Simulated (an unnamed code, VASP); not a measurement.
# HfB: VASP beside the unnamed code, part 2 of 2

Aim: how closely do two programs agree when they are given the same cell, functional and k mesh? The cell is taken from a series of runs on this material, whose earlier steps may have relaxed, scaled, displaced or heated it; both programs get it as it stands.

VASP 6.6.1 and the unnamed code.

So far: The structure; the unnamed code: zone-centre phonons, PBEsol.

## (3) VASP: zone-centre phonons, PBEsol

Level of this step: PBEsol; plane waves and PAW (Hf_pv, B) (VASP).

The same cell, functional, mesh and smearing now go to VASP, with its own data sets.

Lines of VASP's logs that name or quote its potential files are left out.

INCAR reads:

```
SYSTEM = HfB
PREC = Accurate
ENCUT = 500
EDIFF = 1E-08
NELM = 120
ISMEAR = 1
SIGMA = 0.15
LREAL = .FALSE.
ALGO = Normal
GGA = PS
NBANDS = 12
LASPH = .TRUE.
LORBIT = 11
LWAVE = .FALSE.
LCHARG = .FALSE.
ISIF = 2
IBRION = 8
GGA_COMPAT = .FALSE.
KPAR = 2
```

POSCAR reads:

```
HfB
1.0
    0.0000000000      2.4173374824      2.4173374824
    2.4173374824      0.0000000000      2.4173374824
    2.4173374824      2.4173374824      0.0000000000
Hf B
1 1
Direct
    0.5000000000      0.5000000000      0.5000000000
    0.0000000000      0.0000000000      0.0000000000
```

KPOINTS reads:

```
Automatic mesh
0
Gamma
16 16 16
0 0 0
```

PAW data sets: Hf_pv and B (PBE family, release 64).

Run with:

```console
$ mpirun -np 2 vasp_std
```

Numbers of over 12 decimals in the logs are rounded to 6 here.

Log:

```text
[banner, memory and clock lines left out]
running    2 mpi-ranks, on    1 nodes
 distrk:  each k-point on    1 cores,    2 groups
 distr:  one band on    1 cores,    1 groups

 POSCAR found type information on POSCAR HfB
 POSCAR found :  2 types and       2 ions
|                                                                             |
|               ----> ADVICE to this user running VASP <----                  |
|                                                                             |
|     You enforced a specific xc type in the INCAR file but a different       |
|     [... a line on the potential file left out ...]
|     I HOPE YOU KNOW WHAT YOU ARE DOING!                                     |
|                                                                             |

 LDA part: xc-table for (Slater+PW92), standard interpolation
 POSCAR, INCAR and KPOINTS ok, starting setup
 FFT: planning ... GRIDC
 FFT: planning ... GRID_SOFT
 FFT: planning ... GRID
 WAVECAR not read
 entering main loop
       N       E                     dE             d eps       ncg     rms          rms(c)
DAV:   1     0.151508391515E+02    0.15151E+02   -0.69601E+03  3488   0.967E+02
DAV:   2    -0.189871756920E+02   -0.34138E+02   -0.32546E+02  4296   0.189E+02
DAV:   3    -0.200022190448E+02   -0.10150E+01   -0.10044E+01  4448   0.224E+01
DAV:   4    -0.200079491500E+02   -0.57301E-02   -0.57225E-02  3948   0.200E+00
DAV:   5    -0.200079875776E+02   -0.38428E-04   -0.38427E-04  4364   0.152E-01    0.542E+01
DAV:   6    -0.184676820400E+02    0.15403E+01   -0.41989E+00  3856   0.111E+01    0.348E+01
DAV:   7    -0.184162197144E+02    0.51462E-01   -0.59740E-01  4108   0.526E+00    0.101E+01
DAV:   8    -0.183974254234E+02    0.18794E-01   -0.76119E-02  3912   0.163E+00    0.985E-01
DAV:   9    -0.183972370867E+02    0.18834E-03   -0.27958E-03  4064   0.418E-01    0.258E-01
DAV:  10    -0.183972352798E+02    0.18068E-05   -0.68258E-05  4276   0.653E-02    0.254E-02
DAV:  11    -0.183972356946E+02   -0.41475E-06   -0.24685E-06  4292   0.111E-02    0.226E-02
DAV:  12    -0.183972350432E+02    0.65139E-06   -0.99049E-07  4052   0.807E-03    0.122E-03
DAV:  13    -0.183972350381E+02    0.51044E-08   -0.29282E-08  4160   0.148E-03
   1 F= -.18397235E+02 E0= -.18397733E+02  d E =0.149272E-02
 Linear response reoptimize wavefunctions to high precision
DAV:   1    -0.183972350589E+02   -0.20829E-07   -0.51753E-09  3928   0.576E-04
DAV:   2    -0.183972350589E+02   -0.19327E-10   -0.12797E-10  1944   0.107E-04
 Linear response DOF=           2
 Linear response progress:
  Degree of freedom:   1/  2
       N       E                     dE             d eps       ncg     rms          rms(c)
RMM:   1    -0.210516831309E+00   -0.21052E+00    0.44728E+00  9005   0.134E+01
RMM:   2    -0.213970516235E+00   -0.34537E-02   -0.33742E-02 12961   0.136E+00    0.483E-01
RMM:   3    -0.213233757262E+00    0.73676E-03   -0.14046E-03 16570   0.187E-01    0.161E-01
RMM:   4    -0.212797904994E+00    0.43585E-03   -0.11664E-04 17738   0.619E-02    0.131E-01
RMM:   5    -0.212353275393E+00    0.44463E-03   -0.39037E-05 16909   0.455E-02    0.146E-02
RMM:   6    -0.212328291083E+00    0.24984E-04   -0.26964E-06 17764   0.112E-02    0.382E-03
RMM:   7    -0.212335675140E+00   -0.73841E-05    0.12495E-06 17206   0.427E-03    0.274E-03
RMM:   8    -0.212334646589E+00    0.10286E-05    0.35512E-06 18337   0.952E-04    0.138E-03
RMM:   9    -0.212335528716E+00   -0.88213E-06    0.12756E-06 18455   0.321E-04    0.245E-04
RMM:  10    -0.212335499885E+00    0.28831E-07    0.14888E-07 18369   0.109E-04    0.501E-05
RMM:  11    -0.212335507376E+00   -0.74907E-08    0.21529E-07 19250   0.578E-05    0.184E-05
RMM:  12    -0.212335499913E+00    0.74627E-08    0.92768E-08 18265   0.391E-05    0.299E-06
 first order change of Fermi-energy   0.70944E-03
 force on displaced ion       1 direction 1 :  -7.534   0.000   0.000
 Linear response progress:
  Degree of freedom:   2/  2
       N       E                     dE             d eps       ncg     rms          rms(c)
RMM:   1    -0.416102832379E-01   -0.41610E-01    0.46473E-03 18228   0.118E+00
RMM:   2    -0.404523812721E-01    0.11579E-02   -0.18224E-03 13636   0.221E-01    0.295E-01
RMM:   3    -0.405449493079E-01   -0.92568E-04   -0.46907E-04 12156   0.116E-01    0.150E-01
RMM:   4    -0.410693035793E-01   -0.52435E-03   -0.29849E-04 12914   0.842E-02    0.199E-02
RMM:   5    -0.410682437472E-01    0.10598E-05   -0.15769E-05 13597   0.236E-02    0.623E-03
RMM:   6    -0.410751839777E-01   -0.69402E-05   -0.14035E-06 14559   0.574E-03    0.164E-03
RMM:   7    -0.410685930652E-01    0.65909E-05   -0.20673E-07 13479   0.266E-03    0.573E-04
RMM:   8    -0.410714504396E-01   -0.28574E-05   -0.31044E-08 14034   0.711E-04    0.787E-04
RMM:   9    -0.410702629394E-01    0.11875E-05   -0.85125E-09 13483   0.310E-04    0.141E-04
RMM:  10    -0.410711204408E-01   -0.85750E-06   -0.56490E-09 13848   0.145E-04    0.405E-05
RMM:  11    -0.410710890685E-01    0.31372E-07   -0.51721E-09 15863   0.435E-05    0.365E-05
RMM:  12    -0.410710062925E-01    0.82776E-07   -0.21746E-09 13091   0.251E-05    0.131E-05
RMM:  13    -0.410710218366E-01   -0.15544E-07   -0.38999E-09 13360   0.157E-05    0.499E-06
RMM:  14    -0.410710187155E-01    0.31211E-08   -0.32425E-09  8830   0.129E-05    0.138E-06
 first order change of Fermi-energy  -0.39012E-03
 force on displaced ion       2 direction 1 :  -7.530   0.000   0.000
 Linear response finished
```

OUTCAR, selected parts (step 3):

```text
ion  position               nearest neighbor table
   1  0.500  0.500  0.500-   2 2.42   2 2.42   2 2.42   2 2.42   2 2.42   2 2.42
   2  0.000  0.000  0.000-   1 2.42   1 2.42   1 2.42   1 2.42   1 2.42   1 2.42

  LATTYP: Found a face centered cubic cell.
 ALAT       =     4.8346749648

 Subroutine GETGRP returns: Found 48 space group operations
 (whereof 48 operations were pure point group operations)

The static configuration has the point symmetry O_h .

 Found    145 irreducible k-points:

   k-points           NKPTS =    145   k-points in BZ     NKDIM =    145   number of bands    NBANDS=     12

   dimension x,y,z NGX =    28 NGY =   28 NGZ =   28
   dimension x,y,z NGXF=    56 NGYF=   56 NGZF=   56

   ENCUT  =  500.0 eV  36.75 Ry    6.06 a.u.   6.23  6.23  6.23*2*pi/ulx,y,z

   NELECT =      13.0000    total number of electrons

 k-points in reciprocal lattice and weights: Automatic mesh
   0.00000000  0.00000000  0.00000000       0.000
   0.06250000  0.00000000  0.00000000       0.002
   0.12500000  0.00000000  0.00000000       0.002
   0.18750000  0.00000000  0.00000000       0.002
   0.25000000  0.00000000  0.00000000       0.002
   0.31250000  0.00000000  0.00000000       0.002
   0.37500000  0.00000000  0.00000000       0.002
   0.43750000  0.00000000  0.00000000       0.002
   0.50000000  0.00000000  0.00000000       0.001
[...]
-0.31250000  0.50000000  0.18750000       0.003
  -0.25000000  0.50000000  0.25000000       0.001

 average (electrostatic) potential at core
       1 -36.3529       2 -26.9593

  Total       -0.8428084     -0.8428084     -0.8428084      0.0000000      0.0000000      0.0000000
  in kB      -47.7966629    -47.7966629    -47.7966629      0.0000000      0.0000000      0.0000000
  external PRESSURE =     -47.7966629 kB  Pullay stress =       0.0000000 kB

  energy-cutoff  :      500.00
  volume of cell :       28.25
      direct lattice vectors                 reciprocal lattice vectors
     0.000000000  2.417337482  2.417337482    -0.206839138  0.206839138  0.206839138
     2.417337482  0.000000000  2.417337482     0.206839138 -0.206839138  0.206839138
     2.417337482  2.417337482  0.000000000     0.206839138  0.206839138 -0.206839138

 POSITION                                       TOTAL-FORCE (eV/Angst)
 -----------------------------------------------------------------------------------
      2.41734      2.41734      2.41734         0.000000      0.000000      0.000000
      0.00000      0.00000      0.00000        -0.000000     -0.000000     -0.000000
 -----------------------------------------------------------------------------------
    total drift:                                0.000000      0.000000      0.000000

 Eigenvectors and eigenvalues of the dynamical matrix
 ----------------------------------------------------

   1 f  =   13.436921 THz    84.426664 2PiTHz  448.207435 cm-1    55.570614 meV
             X         Y         Z           dx          dy          dz
      2.417337  2.417337  2.417337    -0.206908    0.119699    0.000000
      0.000000  0.000000  0.000000     0.840497   -0.486237    0.000000

   2 f  =   13.436921 THz    84.426664 2PiTHz  448.207435 cm-1    55.570614 meV
             X         Y         Z           dx          dy          dz
      2.417337  2.417337  2.417337    -0.119699   -0.206908   -0.000000
      0.000000  0.000000  0.000000     0.486237    0.840497   -0.000000

   3 f  =   13.436921 THz    84.426664 2PiTHz  448.207435 cm-1    55.570614 meV
             X         Y         Z           dx          dy          dz
      2.417337  2.417337  2.417337     0.000000    0.000000   -0.239038
      0.000000  0.000000  0.000000     0.000000    0.000000    0.971010

   4 f/i=    0.000834 THz     0.005242 2PiTHz    0.027832 cm-1     0.003451 meV
             X         Y         Z           dx          dy          dz
      2.417337  2.417337  2.417337    -0.069907    0.882807   -0.398278
      0.000000  0.000000  0.000000    -0.017209    0.217324   -0.098046

   5 f/i=    0.000834 THz     0.005242 2PiTHz    0.027832 cm-1     0.003451 meV
             X         Y         Z           dx          dy          dz
      2.417337  2.417337  2.417337     0.237957   -0.371418   -0.865036
      0.000000  0.000000  0.000000     0.058579   -0.091433   -0.212949

   6 f/i=    0.000834 THz     0.005242 2PiTHz    0.027832 cm-1     0.003451 meV
             X         Y         Z           dx          dy          dz
      2.417337  2.417337  2.417337     0.938803    0.159880    0.189601
      0.000000  0.000000  0.000000     0.231109    0.039358    0.046675

 ELASTIC MODULI CONTR FROM IONIC RELAXATION (kBar)
 Direction    XX          YY          ZZ          XY          YZ          ZX
 --------------------------------------------------------------------------------
 XX           0.0000      0.0000      0.0000      0.0000      0.0000      0.0000
 YY           0.0000      0.0000      0.0000      0.0000      0.0000      0.0000
 ZZ           0.0000      0.0000      0.0000      0.0000      0.0000      0.0000
 XY           0.0000      0.0000      0.0000      0.0000      0.0000      0.0000
 YZ           0.0000      0.0000      0.0000      0.0000      0.0000      0.0000
 ZX           0.0000      0.0000      0.0000      0.0000      0.0000      0.0000
 --------------------------------------------------------------------------------
```

## (4) Comparison

Known differences besides the potentials themselves: VASP's run holds the zone centre alone; the data sets hold 29 valence electrons in the unnamed code (on its default PAW (the set named soft_2) files) and 13 in VASP; the cutoff is 420 eV in the unnamed code and 500 eV in VASP; the unnamed code makes its cores anew for this functional, VASP keeps those of its PBE data sets. Total energies have different zeros and are not compared.

The two programs side by side:

| quantity | unnamed code | VASP | difference |
| --- | --- | --- | --- |
| optical mode 1 to 3 (cm⁻¹) | 448.2 | 448.2 | +0.00 % |

Modes are paired by rising frequency, not by their patterns, so a pair may set unlike modes beside each other; they are those without the splitting of longitudinal modes.

## (5) Results

```yaml
r_m_s_difference_of_the_optical_zone_centre_modes_each_program_s_sorted_by_frequency_zone_centre_phonons_pbesol: 0.017 cm⁻¹
```

The r.m.s. difference of the optical zone-centre modes, each program's sorted by frequency is 0.017 cm⁻¹ (zone-centre phonons, PBEsol). The data sets hold unlike numbers of valence electrons (29 in the unnamed code and 13 in VASP), so part of the differences may come from the potentials. How closely two codes agree says nothing of how well the functional describes the real material.

[Lines on the potential files, build, host, timing and source positions are cut from VASP's logs without a mark.]

[Logs are printed without paths, hosts, clocks, repeated set-up lines and the standing remarks that a program may print on its own settings, such as how far it seeks lower states.]

[Hosts, paths, dates, database ids (printed as entryN), source tags and the programs' standing remarks are cut or masked in the printed files.]

[VASP runs that did not converge can be left out without a line of their own.]
